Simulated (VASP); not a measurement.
## LiF (Griceite): excitons from the Bethe-Salpeter equation

Aim: the optical spectrum of LiF (Griceite) with the electron-hole interaction. The cell is of the rock-salt type, one of the forms listed for this formula. The start is a cell from a database of measured crystal structures.

Main program and level: VASP 6.6.1; PBE; plane waves and PAW (F_GW, Li_GW), in the first sound run; inputs show where later runs differ.

### 1. Set-up

Symmetry: Fm-3m, No. 225, cubic system. The conventional cell has a = 4.028 Å, b = 4.028 Å, c = 4.028 Å, α = 90.00°, β = 90.00°, γ = 90.00°. F has 6 Li at 2.01 Å nearest. Nearest to Li lie 6 F at 2.01 Å. Farther neighbours and most contacts between anions are not listed.

Coordinates:

```cif
data_structure
_symmetry_space_group_name_H-M 'Fm-3m'
_symmetry_Int_Tables_number 225
_cell_length_a 4.0280
_cell_length_b 4.0280
_cell_length_c 4.0280
_cell_angle_alpha 90.000
_cell_angle_beta 90.000
_cell_angle_gamma 90.000
_cell_volume 65.35
loop_
_atom_site_label
_atom_site_type_symbol
_atom_site_symmetry_multiplicity
_atom_site_Wyckoff_symbol
_atom_site_fract_x
_atom_site_fract_y
_atom_site_fract_z
_atom_site_occupancy
F1 F 4 b 0.50000 0.00000 0.00000 1
Li1 Li 4 a 0.00000 0.00000 0.00000 1
```

### 2. Ground state

The orbitals come from a self-consistent PBE run with a tight EDIFF and a narrow smearing. KPOINTS_OPT adds the bands along a path, which shows whether the mesh holds the band edges.

INCAR reads:

```
SYSTEM = LiF
PREC = Accurate
ENCUT = 520
EDIFF = 1E-08
NELM = 100
ISMEAR = 0
SIGMA = 0.01
LREAL = .FALSE.
ALGO = Normal
GGA = PE
NBANDS = 10
LORBIT = 11
LWAVE = .TRUE.
LCHARG = .FALSE.
KPAR = 8
```

POSCAR reads:

```
LiF
1.0
    0.0000000000      2.0140000000      2.0140000000
    2.0140000000      0.0000000000      2.0140000000
    2.0140000000      2.0140000000      0.0000000000
F Li
1 1
Direct
    0.5000000000      0.5000000000      0.5000000000
    0.0000000000      0.0000000000      0.0000000000
```

KPOINTS reads:

```
Automatic mesh
0
Gamma
4 4 4
0 0 0
```

KPOINTS_OPT reads:

```
Line mode
12
Line-mode
Reciprocal
  0.00000000   0.00000000   0.00000000 GAMMA
  0.50000000   0.00000000   0.50000000 X

  0.50000000   0.00000000   0.50000000 X
  0.50000000   0.25000000   0.75000000 W

  0.50000000   0.25000000   0.75000000 W
  0.37500000   0.37500000   0.75000000 K

  0.37500000   0.37500000   0.75000000 K
  0.00000000   0.00000000   0.00000000 GAMMA

  0.00000000   0.00000000   0.00000000 GAMMA
  0.50000000   0.50000000   0.50000000 L

  0.50000000   0.50000000   0.50000000 L
  0.62500000   0.25000000   0.62500000 U

  0.62500000   0.25000000   0.62500000 U
  0.50000000   0.25000000   0.75000000 W

  0.50000000   0.25000000   0.75000000 W
  0.50000000   0.50000000   0.50000000 L

  0.50000000   0.50000000   0.50000000 L
  0.37500000   0.37500000   0.75000000 K

  0.62500000   0.25000000   0.62500000 U
  0.50000000   0.00000000   0.50000000 X
```

PAW data sets: F_GW and Li_GW (PBE family, release 64).

Command:

```bash
mpirun -np 8 vasp_std
```

Output:

```text
[banner, memory and clock lines left out]
running    8 mpi-ranks, on    1 nodes
 distrk:  each k-point on    1 cores,    8 groups
 distr:  one band on    1 cores,    1 groups

 POSCAR found type information on POSCAR F Li
 POSCAR found :  2 types and       2 ions
|                                                                             |
|           W    W    AA    RRRRR   N    N  II  N    N   GGGG   !!!           |
|           W    W   A  A   R    R  NN   N  II  NN   N  G    G  !!!           |
|           W    W  A    A  R    R  N N  N  II  N N  N  G       !!!           |
|           W WW W  AAAAAA  RRRRR   N  N N  II  N  N N  G  GGG   !            |
|           WW  WW  A    A  R   R   N   NN  II  N   NN  G    G                |
|           W    W  A    A  R    R  N    N  II  N    N   GGGG   !!!           |
|                                                                             |
|     For optimal performance we recommend to set                             |
|       NCORE = 2 up to number-of-cores-per-socket                            |
|     NCORE specifies how many cores store one orbital (NPAR=cpu/NCORE).      |
|     This setting can greatly improve the performance of VASP for DFT.       |
|     The default, NCORE=1 might be grossly inefficient on modern             |
|     multi-core architectures or massively parallel machines. Do your        |
|     Unfortunately you need to use the default for GW and RPA                |
|     calculations (for HF NCORE is supported but not extensively tested      |
|     yet).                                                                   |
|                                                                             |

 LDA part: xc-table for (Slater+PW92), standard interpolation
 POSCAR, INCAR and KPOINTS ok, starting setup
 FFT: planning ... GRIDC
 FFT: planning ... GRID_SOFT
 FFT: planning ... GRID
 WAVECAR not read
 entering main loop
       N       E                     dE             d eps       ncg     rms          rms(c)
DAV:   1     0.234173469471E+02    0.23417E+02   -0.56976E+03   168   0.775E+02
DAV:   2    -0.934089403798E+01   -0.32758E+02   -0.32074E+02   170   0.158E+02
DAV:   3    -0.100849181046E+02   -0.74402E+00   -0.74383E+00   178   0.235E+01
DAV:   4    -0.100873540592E+02   -0.24360E-02   -0.24359E-02   184   0.145E+00
DAV:   5    -0.100873648623E+02   -0.10803E-04   -0.10803E-04   200   0.887E-02    0.436E+00
DAV:   6    -0.960096233449E+01    0.48640E+00   -0.26763E+00   184   0.113E+01    0.147E+00
DAV:   7    -0.960455690085E+01   -0.35946E-02   -0.13998E-02   172   0.118E+00    0.895E-01
DAV:   8    -0.961027165575E+01   -0.57148E-02   -0.12422E-02   182   0.132E+00    0.970E-02
DAV:   9    -0.961043823586E+01   -0.16658E-03   -0.13608E-03   196   0.279E-01    0.621E-02
DAV:  10    -0.961039971469E+01    0.38521E-04   -0.39999E-04   184   0.143E-01    0.228E-03
DAV:  11    -0.961040142695E+01   -0.17123E-05   -0.27601E-06   186   0.178E-02    0.118E-03
DAV:  12    -0.961040149608E+01   -0.69129E-07   -0.63369E-08   184   0.293E-03    0.277E-04
DAV:  13    -0.961040155574E+01   -0.59659E-07   -0.10071E-08   192   0.839E-04    0.200E-04
DAV:  14    -0.961040160152E+01   -0.45779E-07   -0.16691E-09   120   0.362E-04    0.149E-05
DAV:  15    -0.961040160217E+01   -0.65756E-09   -0.28222E-11   126   0.527E-05
   1 F= -.96104016E+01 E0= -.96104016E+01  d E =-.649647E-37
 Start KPOINTS_OPT (optional k-point list driver)
k-point batch [1-8\120]
       N       E                     dE             ncg
DAV:   1    -0.178430928008E+03   -0.86266E+03      160
DAV:   2    -0.534509047424E+03   -0.35608E+03      184
DAV:   3    -0.544616787257E+03   -0.10108E+02      194
DAV:   4    -0.544644848367E+03   -0.28061E-01      202
DAV:   5    -0.544644944613E+03   -0.96246E-04      206
DAV:   6    -0.544644945089E+03   -0.47604E-06      200
DAV:   7    -0.544644945091E+03   -0.21622E-08      224
[...]
k-point batch [113-120\120]
       N       E                     dE             ncg
DAV:   1    -0.335408112032E+03   -0.34413E+04      168
DAV:   2    -0.587879310712E+03   -0.25247E+03      168
DAV:   3    -0.593663903784E+03   -0.57846E+01      188
DAV:   4    -0.593678678560E+03   -0.14775E-01      174
DAV:   5    -0.593678734578E+03   -0.56018E-04      184
DAV:   6    -0.593678734853E+03   -0.27547E-06      176
DAV:   7    -0.593678734855E+03   -0.15557E-08      184
 writing wavefunctions
```

Wall time 2.6 s (8 MPI ranks of AMD EPYC 9R45, shared host); peak memory 0.92 GiB; 16 s of CPU time.

Lines that name or quote the potential files are left out of all logs, and their timing lines are given in words.

Parts of OUTCAR (step 2):

```text
ion  position               nearest neighbor table
   1  0.500  0.500  0.500-   2 2.01   2 2.01   2 2.01   2 2.01   2 2.01   2 2.01
   2  0.000  0.000  0.000-   1 2.01   1 2.01   1 2.01   1 2.01   1 2.01   1 2.01

  LATTYP: Found a face centered cubic cell.
 ALAT       =     4.0280000000

 Subroutine GETGRP returns: Found 48 space group operations
 (whereof 48 operations were pure point group operations)

The static configuration has the point symmetry O_h .

 Found      8 irreducible k-points:

   k-points           NKPTS =      8   k-points in BZ     NKDIM =      8   number of bands    NBANDS=     10

   dimension x,y,z NGX =    24 NGY =   24 NGZ =   24
   dimension x,y,z NGXF=    48 NGYF=   48 NGZF=   48

   ENCUT  =  520.0 eV  38.22 Ry    6.18 a.u.   5.30  5.30  5.30*2*pi/ulx,y,z

   NELECT =       8.0000    total number of electrons

 k-points in reciprocal lattice and weights: Automatic mesh
   0.00000000  0.00000000  0.00000000       0.016
   0.25000000  0.00000000  0.00000000       0.125
   0.50000000  0.00000000  0.00000000       0.062
   0.25000000  0.25000000  0.00000000       0.094
   0.50000000  0.25000000  0.00000000       0.375
  -0.25000000  0.25000000  0.00000000       0.188
   0.50000000  0.50000000  0.00000000       0.047
  -0.25000000  0.50000000  0.25000000       0.094

 average (electrostatic) potential at core
       1-114.5806       2  -3.4734

 E-fermi :  -3.1136

 k-point     1 :       0.0000    0.0000    0.0000
  band No.  band energies     occupation
      1     -23.2249      2.00000
      2      -3.2015      2.00000
      3      -3.2015      2.00000
      4      -3.2015      2.00000
      5       5.8457      0.00000
      6      20.7342      0.00000
      7      20.7343      0.00000
      8      20.7343      0.00000
      9      21.1188      0.00000
    ...

 k-point     2 :       0.2500    0.0000    0.0000
  band No.  band energies     occupation
      1     -22.9916      2.00000
      2      -4.5836      2.00000
      3      -3.3223      2.00000
      4      -3.3223      2.00000
      5       7.1160      0.00000
      6      14.7337      0.00000
      7      17.3313      0.00000
      8      17.3313      0.00000
      9      23.8361      0.00000
    ...

 k-point     3 :       0.5000    0.0000    0.0000
  band No.  band energies     occupation
      1     -22.7433      2.00000
      2      -5.7433      2.00000
      3      -3.4393      2.00000
      4      -3.4393      2.00000
      5       7.5649      0.00000
      6      13.5059      0.00000
      7      15.6818      0.00000
      8      15.6818      0.00000
      9      27.2268      0.00000
    ...

  Total       -0.0948679     -0.0948679     -0.0948679      0.0000000      0.0000000     -0.0000000
  in kB       -9.3029670     -9.3029670     -9.3029670      0.0000000      0.0000000     -0.0000000
  external PRESSURE =      -9.3029670 kB  Pullay stress =       0.0000000 kB

  energy-cutoff  :      520.00
  volume of cell :       16.34
      direct lattice vectors                 reciprocal lattice vectors
     0.000000000  2.014000000  2.014000000    -0.248262165  0.248262165  0.248262165
     2.014000000  0.000000000  2.014000000     0.248262165 -0.248262165  0.248262165
     2.014000000  2.014000000  0.000000000     0.248262165  0.248262165 -0.248262165

 POSITION                                       TOTAL-FORCE (eV/Angst)
 -----------------------------------------------------------------------------------
      2.01400      2.01400      2.01400         0.000000      0.000000     -0.000000
      0.00000      0.00000      0.00000        -0.000000     -0.000000      0.000000
 -----------------------------------------------------------------------------------
    total drift:                               -0.000000     -0.000000      0.000000

  FREE ENERGIE OF THE ION-ELECTRON SYSTEM (eV)
  ---------------------------------------------------
  free  energy   TOTEN  =        -9.6104016022 eV

  energy  without entropy=       -9.6104016022  energy(sigma->0) =       -9.61040160

 total charge
# of ion       s       p       d       tot
------------------------------------------
    1        1.681   4.197   0.000   5.879
    2        0.117   0.250   0.096   0.463
--------------------------------------------------
tot          1.798   4.447   0.096   6.342

[... 3 further parts left out ...]
```

Numbers from this step:

* free energy (TOTEN): -9.610 eV
* Fermi energy: -3.114 eV
* pressure: -0.9303 GPa
* least gap on mesh and path: 9.044 eV
* least direct gap on mesh and path: 9.047 eV

The highest empty bands on the path are converged less tightly, to about 0.1 eV. The electronic bands at the labelled points (eV, zero at the valence-band top; v1 is the highest filled band, c1 the lowest empty one):

```csv
point,v3,v2,v1,c1,c2
Γ,0.00,0.00,0.00,9.04,23.93
0.55 of the way,-1.66,-0.59,-0.59,11.76,18.35
X,-3.02,-1.01,-1.01,14.80,16.46
0.55 of the way,-2.71,-1.40,-0.89,14.84,15.62
W,-2.09,-2.09,-0.81,15.04,15.04
0.55 of the way,-2.42,-1.70,-0.78,14.73,14.92
K,-2.51,-1.57,-0.74,14.47,14.90
0.55 of the way,-1.37,-0.63,-0.07,10.79,17.40
Γ,0.00,0.00,0.00,9.04,23.93
0.45 of the way,-1.21,-0.11,-0.11,10.18,18.30
L,-2.54,-0.24,-0.24,10.76,16.70
0.45 of the way,-2.42,-0.93,-0.40,11.91,15.99
U,-2.51,-1.57,-0.74,14.47,14.90
0.45 of the way,-2.42,-1.70,-0.78,14.73,14.92
W,-2.09,-2.09,-0.81,15.04,15.04
0.45 of the way,-2.32,-1.37,-0.53,12.78,15.62
L,-2.54,-0.24,-0.24,10.76,16.70
0.45 of the way,-2.42,-0.93,-0.40,11.91,15.99
K,-2.51,-1.57,-0.74,14.47,14.90
jump to U,-2.51,-1.57,-0.74,14.47,14.90
0.55 of the way,-2.91,-1.16,-0.95,14.82,15.90
X,-3.02,-1.01,-1.01,14.80,16.46
```

Of the projections kept (F, Li), the largest for each band there; the rest of the weight can lie on other orbitals:

```csv
point,v3,v2,v1,c1,c2
Γ,F 0.97,F 0.97,F 0.97,Li 0.72,Li 0.96
X,F 0.82,F 0.92,F 0.92,F 0.50,Li 1.00
W,F 0.86,F 0.86,F 0.93,Li 0.59,Li 0.59
K,F 0.84,F 0.89,F 0.93,Li 0.76,Li 0.54
Γ,F 0.97,F 0.97,F 0.97,Li 0.72,Li 0.96
L,F 0.85,F 0.95,F 0.95,Li 0.84,Li 0.52
```

The electronic bands as a text plot (rows in eV, shown from -3.0 to 14.9 only):

```
   14.5 |        ++++  +++                     ++  +          +++
   13.8 |       +                             +              +
   13.0 |      +          +                  +      +       +
   12.3 |     +            +                +        +     +
   11.5 |    +              ++             +          +   +
   10.8 |                     +       +++++            +++
   10.0 |  ++                  +     +
    9.3 |++                     +++++
    8.5 |
    7.8 |
    7.0 |
    6.3 |
    5.6 |
    4.8 |
    4.1 |
    3.3 |
    2.6 |
    1.8 |
    1.1 |
    0.3 |*                     *****
   -0.4 |******         ********** **************  ***********
   -1.2 |   *  *********    ***      *      **   **  **    ** ***
   -1.9 |    **      *********        **      *******        *
   -2.6 |      ******  ***              **********   ************
         Γ       X    W  K        Γ      L     U  W     L   K|U X
```

The cell has a gap of 9.04 eV on mesh and path.

### 3. Empty bands

ALGO = Exact makes the empty bands from the converged ground state in one step. LOPTICS writes the k-derivatives of the orbitals (WAVEDER), which give the long-wavelength limit of the screening.

INCAR reads:

```
SYSTEM = LiF
PREC = Accurate
ENCUT = 520
ISMEAR = 0
SIGMA = 0.01
LREAL = .FALSE.
GGA = PE
NBANDS = 40
ALGO = Exact
NELM = 1
LWAVE = .TRUE.
LCHARG = .FALSE.
LOPTICS = .TRUE.
NEDOS = 1000
CSHIFT = 0.1
```

POSCAR is that of step 2.

KPOINTS is that of step 2.

Command:

```bash
mpirun -np 8 vasp_std
```

Output:

```text
[banner, memory and clock lines left out]
running    8 mpi-ranks, on    1 nodes
 distrk:  each k-point on    8 cores,    1 groups
 distr:  one band on    1 cores,    8 groups

 POSCAR found type information on POSCAR F Li
 POSCAR found :  2 types and       2 ions
 [... a notice as in an earlier step ...]

 LDA part: xc-table for (Slater+PW92), standard interpolation
 found WAVECAR, reading the header
  number of bands has changed, file:    10 present:    40
  trying to continue reading WAVECAR, but it might fail
 POSCAR, INCAR and KPOINTS ok, starting setup
 FFT: planning ... GRIDC
 FFT: planning ... GRID_SOFT
 FFT: planning ... GRID
 reading WAVECAR
 random initialization beyond band           10
 the WAVECAR file was read successfully
 initial charge from wavefunction
 entering main loop
       N       E                     dE             d eps       ncg     rms          rms(c)
DIA:   1    -0.961040160148E+01   -0.96104E+01    0.00000E+00     0   0.000E+00
   1 F= -.96104016E+01 E0= -.96104016E+01  d E =-.252769E-22
 writing wavefunctions
 optical routines
 imaginary and real dielectric function
 recalculating local potential from charge density
 direction            1
 direction            2
 direction            3
```

It took 1.4 s on 8 MPI ranks; peak memory 0.72 GiB; 7.2 s of CPU time.

OUTCAR, selected parts (step 3):

```text
The static configuration has the point symmetry O_h .

 Found      8 irreducible k-points:

   k-points           NKPTS =      8   k-points in BZ     NKDIM =      8   number of bands    NBANDS=     40

   NELECT =       8.0000    total number of electrons

 E-fermi :  -3.1354

 k-point     1 :       0.0000    0.0000    0.0000
  band No.  band energies     occupation
      1     -23.2249      2.00000
      2      -3.2015      2.00000
      3      -3.2015      2.00000
      4      -3.2015      2.00000
      5       5.8457      0.00000
      6      20.7342      0.00000
      7      20.7342      0.00000
      8      20.7342      0.00000
      9      21.1188      0.00000
    ...

  Total       -0.0948709     -0.0948709     -0.0948709     -0.0000000     -0.0000000     -0.0000000
  in kB       -9.3032620     -9.3032620     -9.3032620     -0.0000000     -0.0000000     -0.0000000
  external PRESSURE =      -9.3032620 kB  Pullay stress =       0.0000000 kB

 POSITION                                       TOTAL-FORCE (eV/Angst)
 -----------------------------------------------------------------------------------
      2.01400      2.01400      2.01400        -0.000000     -0.000000      0.000000
      0.00000      0.00000      0.00000         0.000000      0.000000      0.000000
 -----------------------------------------------------------------------------------
    total drift:                               -0.000000     -0.000000      0.000000

  FREE ENERGIE OF THE ION-ELECTRON SYSTEM (eV)
  ---------------------------------------------------
  free  energy   TOTEN  =        -9.6104016015 eV

  energy  without entropy=       -9.6104016015  energy(sigma->0) =       -9.61040160

 plasma frequency squared (from intraband transitions) (eV^2)
  --------------------------------------------------------------------------------------
       0.000       0.000      -0.000
      -0.000       0.000      -0.000
       0.000      -0.000       0.000

[... 13 parts as in an earlier step ...]
```

The gap is read on the k-mesh alone, so it is an upper bound where the band edges lie off the mesh.

A gap read on the k-mesh alone can miss the band edges.

This step gave:

```
gap on the k-mesh              : 9.047 eV
least direct gap on the k-mesh : 9.047 eV
```

WAVECAR now holds 40 bands for 8 electrons. Its independent-particle dielectric tensor has xx, yy, zz = 2.1, 2.1, 2.1 on this mesh, which isn't tested for convergence in mesh or bands and lacks local fields.

(Continued in part 2 of 3.)

[Lines on the potential files, build, host, timing and source positions are cut from VASP's logs without a mark.]

[Logs are printed without paths, hosts, clocks, repeated set-up lines and the standing remarks that a program may print on its own settings, such as how far it seeks lower states.]

[Hosts, paths, dates, database ids (printed as entryN), source tags and the programs' standing remarks are cut or masked in the printed files.]

[Pressures printed for these runs are not shown converged in the cutoff: they can be off by several GPa and have the wrong sign.]

[In band tables of VASP the shares of atoms and orbitals are scaled to a sum of 1 inside the atoms' spheres.]
